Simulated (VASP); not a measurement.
# Be5Au (F-43m) in VASP: further runs, part 2 of 3

VASP 6.6.1.

**3. Single point, r2SCAN**

This run uses another cell than the first one, of 8.88 Å³/atom.

POSCAR

```
Be5Au
1.0
    0.0000000000      2.9869864108      2.9869864108
    2.9869864108      0.0000000000      2.9869864108
    2.9869864108      2.9869864108      0.0000000000
Be Au
5 1
Direct
    0.3753512312      0.8739463065      0.3753512312
    0.3753512312      0.3753512312      0.8739463065
    0.3753512312      0.3753512312      0.3753512312
    0.8739463065      0.3753512312      0.3753512312
    0.7500000000      0.7500000000      0.7500000000
    0.0000000000      0.0000000000      0.0000000000
```

INCAR.step1

```
PREC = Accurate ; ENCUT = 520
ISMEAR = 0 ; SIGMA = 0.1
LREAL = False ; LASPH = True
NELM = 80 ; NBANDS = 20
GGA = PE ; ALGO = Normal
EDIFF = 1E-4 ; LWAVE = True
LCHARG = False
```

INCAR.step2

```
PREC = Accurate ; ENCUT = 520
EDIFF = 1E-6 ; ISMEAR = 0
SIGMA = 0.1 ; LREAL = False
LASPH = True ; NELM = 80
ALGO = Normal ; ISIF = 2
LWAVE = False ; LCHARG = False
METAGGA = R2SCAN ; LMIXTAU = True
NBANDS = 20 ; ISTART = 1
```

KPOINTS

```
regular mesh
0
Gamma
  10 10 10
```

Potentials or basis: VASP PAW PBE potentials, release 64 (Be, Au).

Launch:

```bash
$ cat potpaw_PBE.64/Be/POTCAR potpaw_PBE.64/Au/POTCAR > POTCAR
$ cp INCAR.step1 INCAR
$ mpirun -np 1 vasp_std > vasp.out
$ cp INCAR.step2 INCAR
$ mpirun -np 1 vasp_std > vasp.out
```

It took 58 s on 1 thread of Intel Xeon 6975P-C (Granite Rapids), shared host; peak memory 0.21 GiB.

Results (log left out):

```
Free energy            : -72.7475 eV
Pressure               : 10.2 GPa
Largest force          : 0.014 eV/Å
Band gap on the k mesh : zero (an odd number of electrons rules out a gap without spin polarisation)
```

Forces on the atoms (eV/Å):
```
Be  -0.008  0.008 -0.008
Be  -0.008 -0.008  0.008
Be   0.008  0.008  0.008
Be   0.008 -0.008 -0.008
Be   0.000  0.000  0.000
Au   0.000  0.000  0.000
```

Levels at points of the mesh, in eV from the Fermi level:
```
           k point  band 6  band 7  band 8  band 9  band 10  band 11  band 12  band 13  band 14  band 15
(0.00, 0.00, 0.00)   -7.76   -4.87   -1.64   -1.64    -1.64     1.75     1.90     1.90     1.90     4.06
(0.50, 0.00, 0.00)   -7.22   -7.14   -4.25   -3.07    -3.07     0.89     0.89     2.03     4.59     5.86
(0.50, 0.50, 0.00)   -7.05   -7.05   -5.53   -5.53    -3.87    -1.73     4.60     5.57     5.57     6.59
```

Caveat: the cell stands under pressure; the PAW data sets were made with another functional, which shifts forces and pressure a little; spin-orbit coupling is left out, which moves the levels of the heavy elements.

**4. Single point, r2SCAN**

This run uses another cell than the first one, of 9.14 Å³/atom.

POSCAR

```
Be5Au
1.0
    0.0000000000      3.0155468778      3.0155468778
    3.0155468778      0.0000000000      3.0155468778
    3.0155468778      3.0155468778      0.0000000000
Be Au
5 1
Direct
    0.3752986442      0.8741040673      0.3752986442
    0.3752986442      0.3752986442      0.8741040673
    0.3752986442      0.3752986442      0.3752986442
    0.8741040673      0.3752986442      0.3752986442
    0.7500000000      0.7500000000      0.7500000000
    0.0000000000      0.0000000000      0.0000000000
```

INCAR.step1, as its differences from that of step 3:

```diff
@@ -3,3 +3,3 @@
 LREAL = False ; LASPH = True
-NELM = 80 ; NBANDS = 20
+NELM = 100 ; NBANDS = 20
 GGA = PE ; ALGO = Normal
```

INCAR.step2, as its differences from that of step 3:

```diff
@@ -3,3 +3,3 @@
 SIGMA = 0.1 ; LREAL = False
-LASPH = True ; NELM = 80
+LASPH = True ; NELM = 100
 ALGO = Normal ; ISIF = 2
```

KPOINTS is that of step 3.

Potentials or basis: VASP PAW PBE potentials, release 64 (Be, Au).

Launch:

```bash
$ cat potpaw_PBE.64/Be/POTCAR potpaw_PBE.64/Au/POTCAR > POTCAR
$ cp INCAR.step1 INCAR
$ mpirun -np 1 vasp_std > vasp.out
$ cp INCAR.step2 INCAR
$ mpirun -np 1 vasp_std > vasp.out
```

OUTCAR:

```text
PREC = Accurate
   ENCUT = 520
   EDIFF = 1E-6
   ISMEAR = 0
   LREAL = False
   LASPH = True
   NELM = 100
   ISIF = 2
   METAGGA = R2SCAN
   ISTART = 1

 ion  position               nearest neighbor table
   1  0.375  0.874  0.375-   2 2.13   3 2.13   4 2.13   2 2.14   3 2.14   4 2.14   6 2.50   6 2.50
                             6 2.50
   2  0.375  0.375  0.874-   1 2.13   3 2.13   4 2.13   3 2.14   1 2.14   4 2.14   6 2.50   6 2.50
                             6 2.50
   3  0.375  0.375  0.375-   1 2.13   2 2.13   4 2.13   2 2.14   1 2.14   4 2.14   6 2.50   6 2.50
                             6 2.50
   4  0.874  0.375  0.375-   1 2.13   2 2.13   3 2.13   3 2.14   2 2.14   1 2.14   6 2.50   6 2.50
                             6 2.50
   5  0.750  0.750  0.750-   6 2.61   6 2.61   6 2.61   6 2.61
   6  0.000  0.000  0.000-   1 2.50   4 2.50   2 2.50   3 2.50   3 2.50   3 2.50   2 2.50   1 2.50
                             4 2.50   1 2.50   2 2.50   4 2.50   5 2.61   5 2.61   5 2.61   5 2.61

  LATTYP: Found a face centered cubic cell.
 ALAT       =     6.0310937556

  Lattice vectors:

 A1 = (   0.0000000000,   3.0155468778,   3.0155468778)
 A2 = (   3.0155468778,   0.0000000000,   3.0155468778)
 A3 = (   3.0155468778,   3.0155468778,   0.0000000000)

Analysis of symmetry for initial positions (statically):
=====================================================================
 Subroutine PRICEL returns:
 Original cell was already a primitive cell.

 Routine SETGRP: Setting up the symmetry group for a
 face centered cubic supercell.

 Subroutine GETGRP returns: Found 24 space group operations
 (whereof 24 operations were pure point group operations)
 out of a pool of 48 trial point group operations.

The static configuration has the point symmetry T_d .

Analysis of symmetry for dynamics (positions and initial velocities):
=====================================================================
 Subroutine PRICEL returns:
 Original cell was already a primitive cell.

 Routine SETGRP: Setting up the symmetry group for a
 face centered cubic supercell.

 Subroutine GETGRP returns: Found 24 space group operations
 (whereof 24 operations were pure point group operations)
 out of a pool of 48 trial point group operations.
[... 135 lines left out ...]
   LHFCALC =     F    Hartree Fock is set to
   AEXX    =    0.0000 exact exchange contribution
   IVDW    =     0    specifies the selected vdW correction
   LEPSILON=     F    determine dielectric tensor
   LRPA    =     F    only Hartree local field effects (RPA)
 non-spin polarized calculation
 Gauss-broadening in eV      SIGMA  =   0.10
  energy-cutoff  :      520.00
  volume of cell :       54.84
 maximum number of plane-waves:      1490
   NGX = 15   NGY = 15   NGZ = 15

 number of electron      21.0000002 magnetization

 Free energy of the ion-electron system (eV)
  ---------------------------------------------------
  ext. energy  EPLUGINS =         0.00000000
  ---------------------------------------------------
  free energy    TOTEN  =       -72.82134525 eV

  energy without entropy =      -72.81563005  energy(sigma->0) =      -72.81848765

 E-fermi :   9.0824     XC(G=0): -12.2591

 val. band max:        9.0804112313   @ k =   0.2000   0.1000   0.0000
 cond. band min:       9.1685428843   @ k =  -0.4000   0.3000   0.0000
 fundamental gap:      0.0881316530
 Fermi energy:         9.0824397990

 k-point     1 :       0.0000    0.0000    0.0000
  band No.  band energies     occupation
      1      -3.8357      2.00000
      2       0.9741      2.00000
      3       0.9741      2.00000
      4       0.9741      2.00000
      5       1.5092      2.00000
      6       1.5092      2.00000
[... 541 lines left out ...]
     19      17.7708      0.00000
     20      18.1040      0.00000

 [... further k-points ...]

------------------------ aborting loop because EDIFF is reached ----------------------------------------

  FORCE on cell =-STRESS in cart. coord.  units (eV):
  Direction    XX          YY          ZZ          XY          YZ          ZX
  --------------------------------------------------------------------------------------
  -------------------------------------------------------------------------------------
  Total        1.7845876      1.7845876      1.7845876      0.0000000      0.0000000      0.0000000
  in kB       52.1338996     52.1338996     52.1338996      0.0000000      0.0000000      0.0000000
  external PRESSURE =      52.1338996 kB  Pullay stress =       0.0000000 kB

 VOLUME and BASIS-vectors are now :
 -----------------------------------------------------------------------------
  energy-cutoff  :      520.00
  volume of cell :       54.84
      direct lattice vectors                 reciprocal lattice vectors
     0.000000000  3.015546878  3.015546878    -0.165807404  0.165807404  0.165807404
     3.015546878  0.000000000  3.015546878     0.165807404 -0.165807404  0.165807404
     3.015546878  3.015546878  0.000000000     0.165807404  0.165807404 -0.165807404

 POSITION                                       TOTAL-FORCE (eV/Angst)
 -----------------------------------------------------------------------------------
      3.76763      2.26346      3.76763        -0.007726      0.007726     -0.007726
      3.76763      3.76763      2.26346        -0.007726     -0.007726      0.007726
      2.26346      2.26346      2.26346         0.007726      0.007726      0.007726
      2.26346      3.76763      3.76763         0.007726     -0.007726     -0.007726
      4.52332      4.52332      4.52332         0.000000      0.000000     -0.000000
      0.00000      0.00000      0.00000         0.000000     -0.000000     -0.000000
 -----------------------------------------------------------------------------------
    total drift:                               -0.000000     -0.000000     -0.000000

  FREE ENERGIE OF THE ION-ELECTRON SYSTEM (eV)
  ---------------------------------------------------
  free  energy   TOTEN  =       -72.8213452520 eV

  energy  without entropy=      -72.8156300493  energy(sigma->0) =      -72.81848765
```

OUTCAR.step1:

```text
PREC = Accurate
   ENCUT = 520
   ISMEAR = 0
   LREAL = False
   LASPH = True
[... 792 lines left out ...]
      2.26346      2.26346      2.26346         0.017414      0.017414      0.017414
      2.26346      3.76763      3.76763         0.017414     -0.017414     -0.017414
      4.52332      4.52332      4.52332        -0.000000      0.000000      0.000000
      0.00000      0.00000      0.00000        -0.000000      0.000000      0.000000
 -----------------------------------------------------------------------------------
    total drift:                               -0.000000     -0.000000     -0.000000

  FREE ENERGIE OF THE ION-ELECTRON SYSTEM (eV)
  ---------------------------------------------------
  free  energy   TOTEN  =       -22.5535343938 eV

  energy  without entropy=      -22.5473298027  energy(sigma->0) =      -22.55043210
```

OSZICAR.step1:

```text
N       E                     dE             d eps       ncg     rms          rms(c)
DAV:   1     0.625189996435E+02    0.62519E+02   -0.89424E+03  1880   0.909E+02
DAV:   2    -0.250535888973E+02   -0.87573E+02   -0.82878E+02  2108   0.197E+02
DAV:   3    -0.279787185521E+02   -0.29251E+01   -0.28932E+01  2624   0.350E+01
DAV:   4    -0.279990669924E+02   -0.20348E-01   -0.20330E-01  2180   0.299E+00
DAV:   5    -0.279992659658E+02   -0.19897E-03   -0.19896E-03  2452   0.333E-01    0.162E+01
DAV:   6    -0.233242735721E+02    0.46750E+01   -0.29754E+01  1956   0.471E+01    0.148E+01
DAV:   7    -0.226247171863E+02    0.69956E+00   -0.26681E+00  2168   0.161E+01    0.348E+00
DAV:   8    -0.225685368901E+02    0.56180E-01   -0.21242E-01  2156   0.372E+00    0.839E-01
DAV:   9    -0.225545931543E+02    0.13944E-01   -0.12265E-02  2280   0.115E+00    0.285E-01
DAV:  10    -0.225535362793E+02    0.10569E-02   -0.10642E-03  2176   0.225E-01    0.457E-02
DAV:  11    -0.225535343938E+02    0.18856E-05   -0.44481E-05  1204   0.573E-02
   1 F= -.22553534E+02 E0= -.22550432E+02  d E =-.620459E-02
```

It took 57 s on 1 thread of Intel Xeon 6975P-C (Granite Rapids), shared host; peak memory 0.21 GiB.

Results:

| Item | Value |
| --- | --- |
| Free energy | -72.8213 eV |
| Pressure | 5.2 GPa |
| Largest force | 0.013 eV/Å |
| Band gap on the k mesh | zero (an odd number of electrons rules out a gap without spin polarisation) |

Forces on the atoms (eV/Å):
```
Be  -0.008  0.008 -0.008
Be  -0.008 -0.008  0.008
Be   0.008  0.008  0.008
Be   0.008 -0.008 -0.008
Be   0.000  0.000  0.000
Au   0.000  0.000  0.000
```

Caveat: the cell stands under pressure; the PAW data sets were made with another functional, which shifts forces and pressure a little; spin-orbit coupling is left out, which moves the levels of the heavy elements.

(Part 2 of 3 ends here.)
